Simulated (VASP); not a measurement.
# A VASP study of FeP (r2SCAN): structure first, properties next

Aim: relax FeP, then compute properties on the relaxed cell. The steps: full relaxation (r2SCAN), second relaxation, single point with fields (r2SCAN), band structure (r2SCAN), total and projected DOS (r2SCAN), field gradients at the nuclei (r2SCAN), volume scan with r2SCAN, fit for r2SCAN and total energy, forces and stress (r2SCAN) with a changed input. The start is a cell from a database of measured crystal structures.

Program: VASP 6.6.1. Level of theory: r2SCAN, spin-polarised from a ferromagnetic start; plane waves and PAW (Fe, P). Results are calculated unless marked as measured.

**Measured values to reproduce.**

For FeP, orthorhombic MnP-type (earlier literature study), “Frustration model and spin excitations in the helimagnet FeP” (2022, arxiv:2201.10358) quotes earlier work: moment of Fe (ordered moment per Fe in double-helix state) about 0.4 μB [literature value quoted in the introduction; moment in the double-helix state].

Report form: the programs' logs are mostly left out.

## 1. Set-up

Before any relaxation, the start is as follows. Symmetry: Pnma, No. 62, orthorhombic system. Conventional cell: a = 5.187 Å, b = 3.093 Å, c = 5.793 Å, α = 90.00°, β = 90.00°, γ = 90.00°. Fe has 6 P at 2.26 to 2.35 Å nearest. Nearest to P lie 6 Fe at 2.26 to 2.35 Å. Farther neighbours are not listed.

Coordinates:

```xyz
8
Lattice="5.1870 0.0000 0.0000 0.0000 3.0930 0.0000 0.0000 0.0000 5.7930" Properties=species:S:1:pos:R:3 pbc="T T T"
Fe    5.1611    2.3197    1.1586
Fe    0.0259    0.7732    4.6344
Fe    2.6194    0.7732    4.0551
Fe    2.5676    2.3197    1.7379
P     4.2015    2.3197    3.3020
P     0.9855    0.7732    2.4910
P     3.5790    0.7732    0.4055
P     1.6080    2.3197    5.3875
```

## 2. Full relaxation (r2SCAN)

Properties are meant for the cell that this level of theory prefers, so cell and atoms are relaxed first (ISIF = 3) until forces and stress are small; EDIFFG sets the threshold. r2SCAN adds the kinetic-energy density, costs more than a GGA and is run with LASPH.

INCAR reads:

```
SYSTEM = FeP
PREC = Accurate
ENCUT = 400
EDIFF = 1E-06
NELM = 100
ISMEAR = 0
SIGMA = 0.05
LREAL = .FALSE.
ALGO = Normal
METAGGA = R2SCAN
LASPH = .TRUE.
NBANDS = 45
ISPIN = 2
MAGMOM = 3 3 3 3 0 0 0 0
LMAXMIX = 4
LORBIT = 11
LWAVE = .FALSE.
LCHARG = .FALSE.
KPAR = 4
IBRION = 2
NSW = 60
ISIF = 3
EDIFFG = -0.01
```

POSCAR reads:

```
FeP
1.0
    5.1870000000      0.0000000000      0.0000000000
    0.0000000000      3.0930000000      0.0000000000
    0.0000000000      0.0000000000      5.7930000000
Fe P
4 4
Direct
    0.9950000000      0.7500000000      0.2000000000
    0.0050000000      0.2500000000      0.8000000000
    0.5050000000      0.2500000000      0.7000000000
    0.4950000000      0.7500000000      0.3000000000
    0.8100000000      0.7500000000      0.5700000000
    0.1900000000      0.2500000000      0.4300000000
    0.6900000000      0.2500000000      0.0700000000
    0.3100000000      0.7500000000      0.9300000000
```

KPOINTS reads:

```
Automatic mesh
0
Gamma
4 6 4
0 0 0
```

Potentials, in the order of the species: Fe and P (PBE family, release 64).

The run is started by

```sh
$ mpirun -np 4 vasp_std
```

Run time: 8.3 min. Hardware: 4 MPI ranks of Intel Xeon 6975P-C (Granite Rapids), shared host; peak memory 1.2 GiB; 30 min of CPU time.

The magnetic state follows from one typed start and may not be the lowest. Experiment finds antiferromagnetic order in this phase (a transition is listed at 120 K, arxiv:2003.10968), so this ferromagnetic run describes another state. The k-mesh is coarse for a metal. The PAW data sets were made with PBE, which is usual practice but a small mismatch for other functionals. The run keeps the 8 symmetry operations of its start, so it cannot find a distortion of lower symmetry.

Relaxation path:

```tsv
step	energy less that of the first step (eV)	largest force (eV/Å)	pressure (GPa)	volume (Å³)
1	0.0000	0.3475	-9.19	92.94
2	0.0969	0.2669	15.58	84.25
3	-0.1282	0.2037	0.12	89.03
4	-0.1282	0.2010	0.31	88.95
5	-0.1386	0.1228	0.29	88.95
6	-0.1423	0.0514	0.29	88.94
7	-0.1440	0.0350	-0.51	89.22
8	-0.1441	0.0337	-0.38	89.17
9	-0.1444	0.0074	0.37	88.91
10	-0.1445	0.0160	0.12	89.00
11	-0.1445	0.0174	0.10	89.01
12	-0.1447	0.0101	0.00	89.05
13	-0.1447	0.0059	-0.03	89.08
```

```tsv
conventional cell, symmetrised	before	after	change
a (Å)	5.187	5.133	-1.0 %
b (Å)	3.093	3.039	-1.7 %
c (Å)	5.793	5.710	-1.4 %
volume (Å³/atom)	11.62	11.13	-4.2 %
```

The atoms that moved most (Å, as changes of fractional coordinates times the final cell):

```tsv
atom	dx	dy	dz	length
Fe4	0.032	0.000	-0.008	0.033
Fe2	-0.032	0.000	-0.008	0.033
Fe3	-0.032	0.000	0.008	0.033
Fe1	0.032	0.000	0.008	0.033
P7	0.002	0.000	-0.015	0.015
P5	-0.002	0.000	-0.015	0.015
P8	-0.002	0.000	0.015	0.015
P6	0.002	0.000	0.015	0.015
```

The relaxed structure:

```xyz
8
Lattice="5.1333 0.0000 0.0000 0.0000 3.0390 0.0000 0.0000 0.0000 5.7100" Properties=species:S:1:pos:R:3 pbc="T T T"
Fe    5.1395    2.2792    1.1503
Fe   -0.0062    0.7597    4.5597
Fe    2.5605    0.7597    4.0053
Fe    2.5728    2.2792    1.7047
P     4.1560    2.2792    3.2400
P     0.9774    0.7597    2.4700
P     3.5440    0.7597    0.3850
P     1.5893    2.2792    5.3251
```

Numbers from this step:

```yaml
electrons: 52
bands: 45
irreducible_k_points: 36
symmetry_operations: 8
free_energy_toten: -96.6923 eV
energy_at_zero_smearing: -96.6917 eV
fermi_energy: 9.772 eV
pressure: -0.02540 GPa
moment_of_the_cell_from_the_last_line_of_the_log: 1.941 μB
metallic_judged_on_the_points_sampled: yes
scf_cycles_over_all_ionic_steps: 102
```

Spin moment in the PAW sphere by atom:

```tsv
atom	spin moment in the PAW sphere (μB)
Fe1	0.545
Fe2	0.545
Fe3	0.545
Fe4	0.545
P5	-0.023
P6	-0.023
P7	-0.023
P8	-0.023
```

It ends with a largest force of 0.006 eV/Å and a pressure of -0.03 GPa. The volume lies -4.2 % from that of the database's start, part of which can be the thermal and zero-point expansion of its experiment.

## 3. Second relaxation

A relaxation keeps the plane waves of the cell it began with, so it is repeated from the new cell, on a basis made for it.

INCAR is that of step 2.

POSCAR reads:

```
FeP
1.0
    5.1333193509      0.0000000000      0.0000000000
    0.0000000000      3.0389749313      0.0000000000
    0.0000000000      0.0000000000      5.7100372204
Fe P
4 4
Direct
    0.0011990440      0.7500000000      0.2014574604
    0.9988009560      0.2500000000      0.7985425396
    0.4988009560      0.2500000000      0.7014574604
    0.5011990440      0.7500000000      0.2985425396
    0.8096038199      0.7500000000      0.5674199186
    0.1903961801      0.2500000000      0.4325800814
    0.6903961801      0.2500000000      0.0674199186
    0.3096038199      0.7500000000      0.9325800814
```

KPOINTS is that of step 2.

The run is started by

```sh
$ mpirun -np 4 vasp_std
```

The job ended after 78 s (4 MPI ranks; peak memory 1.1 GiB).

Little changed from the start: no atom moved by 0.005 Å and no cell edge by 0.1 %.

Numbers from this step:

* free energy (TOTEN): -96.6853 eV
* energy at zero smearing: -96.6846 eV
* pressure: -0.04692 GPa
* SCF cycles over all ionic steps: 18

It ends with a largest force of 0.005 eV/Å and a pressure of -0.05 GPa. The volume moved by under 0.01 %: the run met its threshold at the first step.

## 4. Single point with fields (r2SCAN)

A single point on the relaxed cell gives a clean self-consistent state, with density, ELF and potential written out.

INCAR, as its differences from that of step 3:

```diff
@@ -17,7 +17,5 @@
 LWAVE = .FALSE.
-LCHARG = .FALSE.
-KPAR = 4
-IBRION = 2
-NSW = 60
-ISIF = 3
-EDIFFG = -0.01
+LCHARG = .TRUE.
+ISIF = 2
+LELF = .TRUE.
+LVHAR = .TRUE.
```

POSCAR is that of step 3.

KPOINTS is that of step 3.

The run is started by

```sh
$ mpirun -np 4 vasp_std
```

It took 86 s on 4 MPI ranks; peak memory 0.66 GiB.

With spin, VASP writes an ELF for each channel.

This step gave:

| Quantity | Value |
| --- | --- |
| SCF cycles | 18 |
| bands | 48 |
| pressure | -0.04779 GPa |

Valence electrons inside each PAW sphere by angular momentum. Sphere charges, by row:

```tsv
atom	s (e)	p (e)	d (e)	tot (e)
Fe1	0.455	0.703	6.602	7.76
Fe2	0.455	0.703	6.602	7.76
Fe3	0.455	0.703	6.602	7.76
Fe4	0.455	0.703	6.602	7.76
P5	1.009	1.463	0	2.473
P6	1.009	1.463	0	2.473
P7	1.009	1.463	0	2.473
P8	1.009	1.463	0	2.473
```

Spin density in the ac plane at fractional y = 0.250, with atoms of Fe and P within 0.2 Å of it.

Ten even steps from '0' (-0.02 e/Å³) to '9' (0.72 e/Å³), each cell a mean:
```
10000000000000
53000000000002
94100022000026
72000267200026
20000269410002
00000024300000
00000001000000
00000000000000
00000000000000
00000000000000
00000000000000
00000000000000
00000000000000
00000000000000
00000000000000
```
Columns run along a (5.1 Å), rows up along c (5.7 Å). Atoms in or near the plane, at fractional coordinates: Fe at (0.00, 0.80), Fe at (0.50, 0.70), P at (0.19, 0.43), P at (0.69, 0.07).

Valence density in the ac plane at fractional y = 0.250, with atoms of Fe and P within 0.2 Å of it. It is the smooth field of the valence electrons, not physical close to the nuclei.

Values in e/Å³, 15 rows by 14 columns, each cell a mean:
```
0.6 0.4 0.3 0.2 0.2 0.2 0.3 0.5 0.7 0.8 0.8 0.7 0.6 0.6
3.4 1.7 0.5 0.3 0.3 0.3 0.4 0.5 0.5 0.6 0.5 0.5 0.9 2.5
7.3 3.4 0.7 0.3 0.3 0.6 1.4 1.6 0.9 0.4 0.4 0.4 1.5 5.6
5.6 2.6 0.6 0.3 0.4 1.3 4.5 5.7 2.7 0.6 0.3 0.4 1.3 4.4
1.6 0.9 0.4 0.4 0.4 1.5 5.5 7.2 3.3 0.7 0.3 0.3 0.6 1.4
0.5 0.6 0.6 0.6 0.5 0.9 2.5 3.3 1.6 0.5 0.3 0.3 0.3 0.4
0.5 0.7 0.7 0.8 0.7 0.6 0.6 0.6 0.4 0.3 0.2 0.2 0.2 0.3
0.5 0.6 0.3 0.4 0.7 0.6 0.4 0.2 0.2 0.2 0.1 0.1 0.2 0.2
0.5 0.5 0.0 0.1 0.6 0.6 0.3 0.2 0.1 0.1 0.1 0.1 0.1 0.2
0.5 0.7 0.5 0.5 0.6 0.4 0.3 0.2 0.2 0.1 0.1 0.1 0.1 0.2
0.4 0.5 0.6 0.5 0.4 0.3 0.2 0.3 0.3 0.3 0.2 0.2 0.2 0.2
0.2 0.3 0.3 0.2 0.2 0.2 0.2 0.4 0.5 0.6 0.5 0.4 0.3 0.2
0.2 0.2 0.1 0.1 0.1 0.1 0.2 0.5 0.7 0.5 0.5 0.6 0.4 0.3
0.2 0.1 0.1 0.1 0.1 0.1 0.2 0.5 0.5 0.0 0.0 0.6 0.6 0.3
0.2 0.2 0.2 0.1 0.1 0.2 0.2 0.5 0.6 0.3 0.4 0.7 0.6 0.4
```
Columns run along a (5.1 Å), rows up along c (5.7 Å). Atoms in or near the plane, at fractional coordinates: Fe at (0.00, 0.80), Fe at (0.50, 0.70), P at (0.19, 0.43), P at (0.69, 0.07).

Electrostatic potential energy in the ac plane at fractional y = 0.250, with atoms of Fe and P within 0.2 Å of it. With pseudopotentials it is smooth inside the atoms' cores, unlike the true potential.

Ten even steps from '_' (-81 eV) to '@' (2 eV), each cell a mean:
```
%%%%@@@@@@@@@@@@##++++##%%%%
####%%@@@@@@@@@@@@@@@@@@%%##
****%%@@@@%%####%%@@@@%%##**
**##%%@@@@##****##%%@@@@##**
##%%@@@@%%##******%%@@@@%%##
@@%%%%@@@@%%######%%@@@@@@@@
@@##++++##%%%%%%%%@@@@@@@@@@
%%--____==%%@@@@@@@@@@@@@@@@
%%::____--%%@@@@@@@@@@@@@@@@
%%++::::**@@@@@@@@@@@@@@@@@@
@@%%####%%@@@@@@@@@@@@@@@@@@
@@@@@@@@@@@@@@@@%%####%%@@@@
@@@@@@@@@@@@@@%%++::::**@@@@
@@@@@@@@@@@@@@%%::____--%%@@
@@@@@@@@@@@@@@%%--____==%%@@
```
Columns run along a (5.1 Å; values clipped at the 3rd and 97th percentile), rows up along c (5.7 Å). Atoms in or near the plane, at fractional coordinates: Fe at (0.00, 0.80), Fe at (0.50, 0.70), P at (0.19, 0.43), P at (0.69, 0.07).

In this run the pressure is -0.05 GPa, small enough to go on; single stress components reach 0.06 GPa.

## 5. Band structure (r2SCAN)

The mesh alone shows little of the dispersion and can miss band extrema, so KPOINTS_OPT adds a path through the symmetry points after the self-consistent cycle.

INCAR reads:

```
SYSTEM = FeP
PREC = Accurate
ENCUT = 400
EDIFF = 1E-06
NELM = 100
ISMEAR = 0
SIGMA = 0.05
LREAL = .FALSE.
ALGO = Normal
METAGGA = R2SCAN
LASPH = .TRUE.
NBANDS = 52
ISPIN = 2
MAGMOM = 0.545 0.545 0.545 0.545 -0.023 -0.023 -0.023 -0.023
LMAXMIX = 4
LORBIT = 11
LWAVE = .FALSE.
LCHARG = .FALSE.
KPAR = 4
```

POSCAR is that of step 4.

KPOINTS is that of step 4.

KPOINTS_OPT reads:

```
Line mode
12
Line-mode
Reciprocal
  0.00000000   0.00000000   0.00000000 GAMMA
  0.00000000  -0.50000000   0.00000000 X

  0.00000000  -0.50000000   0.00000000 X
 -0.50000000  -0.50000000   0.00000000 S

 -0.50000000  -0.50000000   0.00000000 S
 -0.50000000   0.00000000   0.00000000 Y

 -0.50000000   0.00000000   0.00000000 Y
  0.00000000   0.00000000   0.00000000 GAMMA

  0.00000000   0.00000000   0.00000000 GAMMA
  0.00000000   0.00000000  -0.50000000 Z

  0.00000000   0.00000000  -0.50000000 Z
  0.00000000  -0.50000000  -0.50000000 U

  0.00000000  -0.50000000  -0.50000000 U
 -0.50000000  -0.50000000  -0.50000000 R

 -0.50000000  -0.50000000  -0.50000000 R
 -0.50000000   0.00000000  -0.50000000 T

 -0.50000000   0.00000000  -0.50000000 T
  0.00000000   0.00000000  -0.50000000 Z

 -0.50000000   0.00000000   0.00000000 Y
 -0.50000000   0.00000000  -0.50000000 T

  0.00000000  -0.50000000  -0.50000000 U
  0.00000000  -0.50000000   0.00000000 X

 -0.50000000  -0.50000000   0.00000000 S
 -0.50000000  -0.50000000  -0.50000000 R
```

The run is started by

```sh
$ mpirun -np 4 vasp_std
```

Wall time 3.6 min (4 MPI ranks); peak memory 1.6 GiB; 13 min of CPU time.

This step gave:

```
SCF cycles : 16
bands      : 52
pressure   : -0.02926 GPa
```

Spin up. The electronic bands at the labelled points (eV, zero at the Fermi level; # counts the bands kept in this run):

```tsv
point	#20	#21	#22	#23	#24	#25	#26	#27
Γ	-1.04	-1.01	-0.70	-0.68	0.16	1.39	1.66	3.18
0.55 of the way	-1.21	-0.95	-0.80	-0.74	0.42	0.89	1.30	1.55
X	-1.28	-1.19	-1.19	-0.95	-0.95	0.73	0.73	2.23
0.55 of the way	-1.12	-1.06	-1.06	-0.93	-0.93	0.93	0.93	1.59
S	-1.11	-0.85	-0.85	-0.85	-0.85	1.21	1.21	1.21
0.55 of the way	-1.09	-0.62	-0.62	0.11	0.11	1.31	1.31	2.26
Y	-1.00	-0.87	-0.87	0.78	0.78	1.70	1.70	2.81
0.45 of the way	-0.98	-0.77	-0.74	0.27	0.29	1.93	2.11	2.25
Γ	-1.04	-1.01	-0.70	-0.68	0.16	1.39	1.66	3.18
0.45 of the way	-1.04	-0.92	-0.75	0.08	0.27	1.24	1.84	2.72
Z	-1.46	-0.87	-0.87	0.66	0.66	1.50	1.50	2.61
0.45 of the way	-1.54	-0.91	-0.91	0.23	0.23	0.87	0.87	2.51
U	-1.11	-1.09	-1.09	-1.02	-1.02	0.73	0.73	2.01
0.45 of the way	-1.22	-1.07	-1.07	-0.94	-0.94	1.05	1.05	2.30
R	-1.33	-0.97	-0.97	-0.97	-0.97	2.14	2.14	2.14
0.55 of the way	-1.45	-0.76	-0.76	0.59	0.59	1.07	1.07	1.57
T	-1.33	-0.80	-0.80	0.91	0.91	2.23	2.23	2.81
0.45 of the way	-1.07	-1.01	-1.01	0.69	0.69	2.04	2.04	2.38
Z	-1.46	-0.87	-0.87	0.66	0.66	1.50	1.50	2.61
jump to Y	-1.00	-0.87	-0.87	0.78	0.78	1.70	1.70	2.81
0.55 of the way	-1.14	-0.90	-0.90	0.92	0.92	2.20	2.20	2.25
T	-1.33	-0.80	-0.80	0.91	0.91	2.23	2.23	2.81
jump to U	-1.11	-1.09	-1.09	-1.02	-1.02	0.73	0.73	2.01
0.45 of the way	-1.18	-1.07	-1.07	-1.03	-1.03	0.69	0.69	2.13
X	-1.28	-1.19	-1.19	-0.95	-0.95	0.73	0.73	2.23
jump to S	-1.11	-0.85	-0.85	-0.85	-0.85	1.21	1.21	1.21
```

Of the projections kept (Fe, P), the largest for each band there, as a share of the weight inside these atoms' spheres; weight between the spheres isn't counted:

```tsv
point	#20	#21	#22	#23	#24	#25	#26	#27
Γ	Fe 1.00	Fe 0.62	Fe 0.98	Fe 0.97	Fe 0.95	Fe 0.88	Fe 0.82	P 0.77
X	Fe 0.97	Fe 0.99	Fe 0.99	Fe 0.99	Fe 0.99	Fe 0.95	Fe 0.95	Fe 0.73
S	Fe 0.99	Fe 0.97	Fe 0.97	Fe 0.97	Fe 0.97	Fe 0.86	Fe 0.86	Fe 0.86
Y	Fe 0.99	Fe 1.00	Fe 1.00	Fe 0.75	Fe 0.75	Fe 0.64	Fe 0.64	Fe 0.54
Γ	Fe 1.00	Fe 0.62	Fe 0.98	Fe 0.97	Fe 0.95	Fe 0.88	Fe 0.82	P 0.77
Z	Fe 0.96	Fe 1.00	Fe 1.00	Fe 0.94	Fe 0.94	Fe 0.67	Fe 0.67	Fe 0.61
```

Spin down. The electronic bands at the labelled points (eV, zero at the Fermi level; # counts the bands kept in this run):

```tsv
point	#19	#20	#21	#22	#23	#24	#25	#26
Γ	-0.92	-0.80	-0.74	-0.41	-0.09	0.95	2.17	2.22
0.55 of the way	-0.85	-0.48	0.13	0.20	0.34	1.13	1.59	1.95
X	-0.78	-0.78	0.64	0.64	0.87	0.87	1.27	1.27
0.55 of the way	-0.51	-0.51	0.68	0.68	0.81	0.81	1.38	1.38
S	-0.46	-0.46	0.74	0.74	0.74	0.74	1.57	1.57
0.55 of the way	-0.48	-0.48	-0.02	-0.02	0.96	0.96	1.74	1.74
Y	-0.58	-0.58	-0.36	-0.36	1.24	1.24	1.83	1.83
0.45 of the way	-0.75	-0.68	-0.49	-0.11	0.41	0.98	2.15	2.50
Γ	-0.92	-0.80	-0.74	-0.41	-0.09	0.95	2.17	2.22
0.45 of the way	-1.09	-0.76	-0.48	-0.28	0.28	1.08	2.03	2.30
Z	-0.72	-0.72	-0.60	-0.60	1.50	1.50	1.68	1.68
0.45 of the way	-0.70	-0.70	-0.22	-0.22	1.11	1.11	1.57	1.57
U	-0.69	-0.69	0.72	0.72	0.74	0.74	1.28	1.28
0.45 of the way	-0.66	-0.66	0.74	0.74	0.77	0.77	1.49	1.49
R	-0.73	-0.73	0.78	0.78	0.78	0.78	2.36	2.36
0.55 of the way	-0.52	-0.52	-0.14	-0.14	1.35	1.35	1.65	1.65
T	-1.06	-1.06	-0.22	-0.22	1.41	1.41	2.66	2.66
0.45 of the way	-0.79	-0.79	-0.41	-0.41	1.40	1.40	2.20	2.20
Z	-0.72	-0.72	-0.60	-0.60	1.50	1.50	1.68	1.68
jump to Y	-0.58	-0.58	-0.36	-0.36	1.24	1.24	1.83	1.83
0.55 of the way	-0.86	-0.86	-0.30	-0.30	1.38	1.38	2.35	2.35
T	-1.06	-1.06	-0.22	-0.22	1.41	1.41	2.66	2.66
jump to U	-0.69	-0.69	0.72	0.72	0.74	0.74	1.28	1.28
0.45 of the way	-0.72	-0.72	0.67	0.67	0.80	0.80	1.24	1.24
X	-0.78	-0.78	0.64	0.64	0.87	0.87	1.27	1.27
jump to S	-0.46	-0.46	0.74	0.74	0.74	0.74	1.57	1.57
```

Of the projections kept (Fe, P), the largest for each band there, as a share of the weight inside these atoms' spheres; weight between the spheres isn't counted:

```tsv
point	#19	#20	#21	#22	#23	#24	#25	#26
Γ	Fe 0.64	Fe 0.93	Fe 1.00	Fe 0.99	Fe 0.97	Fe 0.95	Fe 0.81	Fe 0.88
X	Fe 0.98	Fe 0.98	Fe 0.98	Fe 0.98	Fe 0.99	Fe 0.99	Fe 0.96	Fe 0.96
S	Fe 0.98	Fe 0.98	Fe 0.99	Fe 0.99	Fe 0.99	Fe 0.99	Fe 0.87	Fe 0.87
Y	Fe 1.00	Fe 1.00	Fe 0.99	Fe 0.99	Fe 0.77	Fe 0.77	Fe 0.65	Fe 0.65
Γ	Fe 0.64	Fe 0.93	Fe 1.00	Fe 0.99	Fe 0.97	Fe 0.95	Fe 0.81	Fe 0.88
Z	Fe 0.98	Fe 0.98	Fe 1.00	Fe 1.00	Fe 0.96	Fe 0.96	Fe 0.69	Fe 0.69
```

There is no gap at this level.

Spin up: of the bands kept, 2 cross the Fermi level on this path. Spin down: of the bands kept, 3 cross the Fermi level on this path.

## 6. Total and projected DOS (r2SCAN)

A density of states needs more k-points than a total energy, and tetrahedra (ISMEAR = -5) or a smearing that fits the mesh; LORBIT projects the states on the PAW spheres. The mesh is finer than in the run before.

INCAR, as its differences from that of step 5:

```diff
@@ -5,3 +5,3 @@
 NELM = 100
-ISMEAR = 0
+ISMEAR = -5
 SIGMA = 0.05
@@ -19 +19,2 @@
 KPAR = 4
+NEDOS = 2001
```

POSCAR is that of step 5.

KPOINTS reads:

```
Automatic mesh
0
Gamma
6 9 5
0 0 0
```

The run is started by

```sh
$ mpirun -np 4 vasp_std
```

Elapsed: 2.1 min, on 4 MPI ranks; peak memory 1.5 GiB.

With tetrahedra the forces and stress of a metal are not exact derivatives of the energy.

Numbers from this step:

```yaml
irreducible_k_points: 60
free_energy_toten: -96.6813 eV
fermi_energy: 9.774 eV
pressure: -0.1029 GPa
moment_of_the_cell_from_the_last_line_of_the_log: 1.959 μB
dos_at_the_fermi_level_one_point_of_the_energy_grid: 2.123 states/eV/cell
```

The density of states has structure finer than the step of the table below, so its rows give means over 0.5 eV, whole bins alone (the curve runs from -12.0 to 2.88 eV). Peaks (eV: height): total up -3.76: 6.27, -2.38: 5.90, -1.16: 7.77, -0.87: 7.36; total down -3.83: 5.11, -1.74: 4.71, -1.01: 5.39, -0.65: 6.60; Fe d up -2.67: 4.20, -2.38: 4.79, -1.16: 6.93, -0.87: 6.49; Fe d down -1.74: 3.84, -1.01: 4.65, -0.65: 5.89, 0.65: 3.45; P p up -7.58: 0.553, -4.62: 0.779, -4.33: 0.949, -3.76: 1.02.

States under -12.0 eV and over 2.9 eV are left out. Density of states against energy, zero at the Fermi level; means over each step; 7 of 12 lines; values in states/eV/cell:

```tsv
energy (eV)	total up	total down	Fe d up	Fe d down	P p up	P p down	Fe p up
-11.5	2.09	2.16	0.194	0.196	0.0405	0.0405	0.164
-11.0	1.15	0.963	0.142	0.116	0.0150	0.0124	0.0844
-10.5	0	0	0	0	0	0	0
-10.0	0	0	0	0	0	0	0
-9.5	0	0	0	0	0	0	0
-9.0	0	0	0	0	0	0	0
-8.5	0.0868	0.0906	0.0112	0.0104	0.0212	0.0226	0.00359
-8.0	1.07	1.03	0.160	0.137	0.270	0.266	0.0653
-7.5	1.78	1.74	0.291	0.251	0.454	0.457	0.124
-7.0	1.63	1.58	0.325	0.272	0.409	0.412	0.112
-6.5	1.41	1.31	0.344	0.279	0.352	0.343	0.0944
-6.0	1.32	1.34	0.358	0.306	0.320	0.347	0.0929
-5.5	1.86	1.63	0.581	0.432	0.456	0.430	0.151
-5.0	2.06	1.82	0.764	0.555	0.481	0.470	0.163
-4.5	3.51	2.56	1.66	0.990	0.743	0.630	0.233
-4.0	4.16	3.83	2.15	1.68	0.750	0.888	0.320
-3.5	4.09	3.63	2.32	1.68	0.564	0.689	0.344
-3.0	2.40	2.79	1.71	1.67	0.168	0.323	0.106
-2.5	4.52	2.47	3.61	1.80	0.157	0.128	0.110
-2.0	3.27	3.72	2.73	2.95	0.0973	0.0981	0.0569
-1.5	4.34	3.14	3.80	2.59	0.0821	0.0771	0.0627
-1.0	6.45	4.15	5.72	3.60	0.143	0.0613	0.120
-0.5	1.45	4.11	1.18	3.66	0.0663	0.0550	0.0575
0.0	0.857	1.61	0.631	1.41	0.0687	0.0479	0.0428
0.5	1.65	2.15	1.27	1.89	0.130	0.0689	0.0517
1.0	2.10	2.58	1.49	2.12	0.213	0.152	0.0846
1.5	1.72	2.69	1.06	2.04	0.234	0.223	0.0806
2.0	2.47	2.35	1.42	1.51	0.356	0.302	0.0968
2.5	1.49	2.44	0.716	1.43	0.296	0.349	0.0653
```

The finer mesh and the other smearing move the Fermi level by +0.00 eV from the 4×6×4 run, a small shift, which tests the Fermi level alone. Of the states within 0.3 eV of the Fermi level, the largest shares in the PAW spheres are Fe d 83 %. The rest lies in smaller channels or between the spheres.

[end of part 1 of 2]

[Lines on the potential files, build, host, timing and source positions are cut from VASP's logs without a mark.]

[Logs are printed without paths, hosts, clocks, repeated set-up lines and the standing remarks that a program may print on its own settings, such as how far it seeks lower states.]

[Hosts, paths, dates, database ids (printed as entryN), source tags and the programs' standing remarks are cut or masked in the printed files.]

[A measured line is paired with the nearest computed mode of its activity, which favours agreement.]

[In band tables of VASP the shares of atoms and orbitals are scaled to a sum of 1 inside the atoms' spheres.]
